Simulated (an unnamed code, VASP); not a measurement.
# LaSF (P4/nmm): VASP beside the unnamed code, part 2 of 2

One calculation is typed for both programs; each brings its own data sets. How far apart do they land? The cell is taken from a series of runs on this material, whose earlier steps may have relaxed, scaled, displaced or heated it; both programs get it as it stands.

VASP 6.6.1 and the unnamed code.

So far: The starting structure; the unnamed code: relaxation of cell and atoms, PBE; VASP: relaxation of cell and atoms, PBE.

### Step 3. VASP: relaxation of cell and atoms, PBE (continued)

Level of this step: VASP Kohn-Sham DFT of a periodic cell, PBE, VASP PAW PBE potentials, recommended; plane waves and PAW (La, S, F) (VASP).

Numbers of over 12 decimals in the logs are rounded to 6 here.

From OUTCAR (step 3):

```text
 ion  position               nearest neighbor table
   1  0.000  0.500  0.770-   5 2.58   6 2.58   6 2.58   5 2.58   4 2.93   3 2.98   3 2.98   3 2.98
                             3 2.98
   2  0.500  0.000  0.230-   5 2.58   6 2.58   5 2.58   6 2.58   3 2.93   4 2.98   4 2.98   4 2.98
                             4 2.98
   3  0.500  0.000  0.651-   2 2.93   1 2.98   1 2.98   1 2.98   1 2.98
   4  0.000  0.500  0.349-   1 2.93   2 2.98   2 2.98   2 2.98   2 2.98
   5  0.500  0.500  0.000-   1 2.58   2 2.58   2 2.58   1 2.58
   6  0.000  0.000  0.000-   1 2.58   2 2.58   1 2.58   2 2.58

----------------------------------------------------------------------------------------

  volume of cell :     114.1320

  direct lattice vectors                    reciprocal lattice vectors
     4.048668900  0.000000000  0.000000000     0.246994759  0.000000000  0.000000000
     0.000000000  4.048668900  0.000000000     0.000000000  0.246994759  0.000000000
     0.000000000  0.000000000  6.962781000     0.000000000  0.000000000  0.143620775

 Following reciprocal coordinates:
            Coordinates               Weight
  0.000000  0.000000  0.000000      1.000000
  0.142857  0.000000  0.000000      4.000000
  0.285714  0.000000  0.000000      4.000000
  0.428571  0.000000  0.000000      4.000000
  0.142857  0.142857  0.000000      4.000000
  0.285714  0.142857  0.000000      8.000000
  0.428571  0.142857  0.000000      8.000000
  0.285714  0.285714  0.000000      4.000000
  0.428571  0.285714  0.000000      8.000000
[...]
23       5.1550      2.00000
     24       5.4727      2.00000
     25       9.2656      0.00000
     26       9.2925      0.00000
     27       9.4077      0.00000
     28       9.4618      0.00000

 k-point    18 :       0.2857    0.2857    0.2500
  band No.  band energies     occupation
      1     -25.3253      2.00000
      2     -25.3003      2.00000
      3     -17.1848      2.00000
      4     -17.0353      2.00000
      5      -9.3828      2.00000
      6      -9.1718      2.00000
      7      -9.1417      2.00000
      8      -9.0140      2.00000
      9      -8.9749      2.00000
     10      -8.8305      2.00000
     11      -4.4063      2.00000
     12      -4.2535      2.00000
     13       0.6452      2.00000
     14       1.1980      2.00000
     15       1.2881      2.00000
     16       1.3156      2.00000
     17       1.5321      2.00000
     18       2.0688      2.00000
     19       3.7938      2.00000
     20       4.1200      2.00000
     21       4.7134      2.00000
     22       5.0027      2.00000
     23       5.4179      2.00000
     24       5.7261      2.00000
     25       9.2395      0.00000
     26       9.3222      0.00000
     27       9.3622      0.00000
     28       9.3632      0.00000

 k-point    19 :       0.4286    0.2857    0.2500
  band No.  band energies     occupation
      1     -25.3041      2.00000
      2     -25.2951      2.00000
      3     -17.1536      2.00000
      4     -17.1005      2.00000
      5      -9.3586      2.00000
      6      -9.2792      2.00000
      7      -9.1170      2.00000
      8      -9.0781      2.00000
      9      -8.9382      2.00000
     10      -8.8912      2.00000
     11      -4.4053      2.00000
     12      -4.3489      2.00000
     13       0.7131      2.00000
     14       0.9367      2.00000
     15       1.3711      2.00000
     16       1.3744      2.00000
     17       1.8336      2.00000
     18       2.0299      2.00000
     19       3.7173      2.00000
     20       3.8734      2.00000
     21       5.0691      2.00000
     22       5.1624      2.00000
     23       5.2915      2.00000
     24       5.5108      2.00000
     25       9.2965      0.00000
     26       9.3085      0.00000
     27       9.3660      0.00000
     28       9.4105      0.00000

 k-point    20 :       0.4286    0.4286    0.2500
  band No.  band energies     occupation
      1     -25.2883      2.00000
      2     -25.2851      2.00000
      3     -17.1520      2.00000
      4     -17.1331      2.00000
      5      -9.3203      2.00000
      6      -9.2776      2.00000
      7      -9.1192      2.00000
      8      -9.0871      2.00000
      9      -8.9796      2.00000
     10      -8.9544      2.00000
     11      -4.5630      2.00000
     12      -4.5435      2.00000
     13       0.7125      2.00000
     14       0.8080      2.00000
     15       1.4607      2.00000
     16       1.4739      2.00000
     17       2.0391      2.00000
     18       2.1156      2.00000
     19       3.7268      2.00000
     20       3.8190      2.00000
     21       5.0924      2.00000
     22       5.0980      2.00000
     23       5.5098      2.00000
     24       5.6760      2.00000
     25       9.2724      0.00000
     26       9.2745      0.00000
     27       9.4093      0.00000
     28       9.4306      0.00000

 [... further k-points ...]

------------------------ aborting loop because EDIFF is reached ----------------------------------------

  FORCE on cell =-STRESS in cart. coord.  units (eV):
  Direction    XX          YY          ZZ          XY          YZ          ZX
  --------------------------------------------------------------------------------------
  augment   -84.32505   -84.32505   -85.08550    -0.00000     0.00000     0.00000
  -------------------------------------------------------------------------------------
  Total       -0.0348008     -0.0348008     -0.0289403      0.0000000      0.0000000      0.0000000
  in kB       -0.4834314     -0.4834314     -0.4020199      0.0000000      0.0000000      0.0000000
  external PRESSURE =      -0.4562943 kB  Pullay stress =       0.0000000 kB

 VOLUME and BASIS-vectors are now :
 -----------------------------------------------------------------------------
  energy-cutoff  :      600.00
  volume of cell :      115.34
      direct lattice vectors                 reciprocal lattice vectors
     4.052867231  0.000000000  0.000000000     0.246738899  0.000000000  0.000000000
     0.000000000  4.052867231  0.000000000     0.000000000  0.246738899 -0.000000000
     0.000000000  0.000000000  7.021672794     0.000000000 -0.000000000  0.142416206

 POSITION                                       TOTAL-FORCE (eV/Angst)
 -----------------------------------------------------------------------------------
      0.00000      2.02643      5.39459         0.000000      0.000000      0.000352
      2.02643      0.00000      1.62709         0.000000     -0.000000     -0.000352
      2.02643      0.00000      4.55977        -0.000000      0.000000      0.003278
      0.00000      2.02643      2.46190         0.000000     -0.000000     -0.003278
      2.02643      2.02643      0.00000         0.000000     -0.000000     -0.000000
      0.00000      0.00000      0.00000         0.000000      0.000000     -0.000000
 -----------------------------------------------------------------------------------
    total drift:                                0.000000     -0.000000     -0.000000

  FREE ENERGIE OF THE ION-ELECTRON SYSTEM (eV)
  ---------------------------------------------------
  free  energy   TOTEN  =       -40.3240905531 eV

  energy  without entropy=      -40.3240905531  energy(sigma->0) =      -40.32409055

 reached required accuracy - stopping structural energy minimisation

[... 4 further parts left out ...]
```

### Step 4. Side by side

Known differences besides the potentials themselves: the cutoff is 420 eV in the unnamed code and 600 eV in VASP; the unnamed code adds a Pulay correction to the stress that steers its cell, VASP none. Total energies have different zeros and are not compared.

Both answers:

```
                                         quantity  unnamed   VASP  difference
                                      volume (Å³)  115.64  115.34     +0.27 %
edge a after relaxation, in the typed setting (Å)   4.057   4.053     +0.10 %
edge c after relaxation, in the typed setting (Å)   7.027   7.022     +0.07 %
```

### Step 5. Results

```
difference in volume (relaxation of cell and atoms, PBE) : 0.27 %
```

What this shows: The difference in volume is 0.27 % (relaxation of cell and atoms, PBE), within the 1.2 % picked in this series as the mark of a large difference, as far as the stopping tolerances let one tell. Such differences can come from data sets, numerical settings and the points named under the comparisons, not from the functional's error against experiment.

Wall times of the underlying runs (cell relaxation, PBE, LaSF, 6 atoms, k-mesh 7×7×4), on shared hosts:

| program | cutoff | hardware | wall time |
| --- | --- | --- | --- |
| VASP | 600 eV | 1 MPI rank of an x86-64 processor (model not recorded) | not given |
| unnamed code | 420 eV | 1 thread of AMD EPYC 9R45 (Zen 5) | 17 s |

[Lines on the potential files, build, host, timing and source positions are cut from VASP's logs without a mark.]

[Logs are printed without paths, hosts, clocks, repeated set-up lines and the standing remarks that a program may print on its own settings, such as how far it seeks lower states.]

[Hosts, paths, dates, database ids (printed as entryN), source tags and the programs' standing remarks are cut or masked in the printed files.]

[VASP runs that did not converge can be left out without a line of their own.]
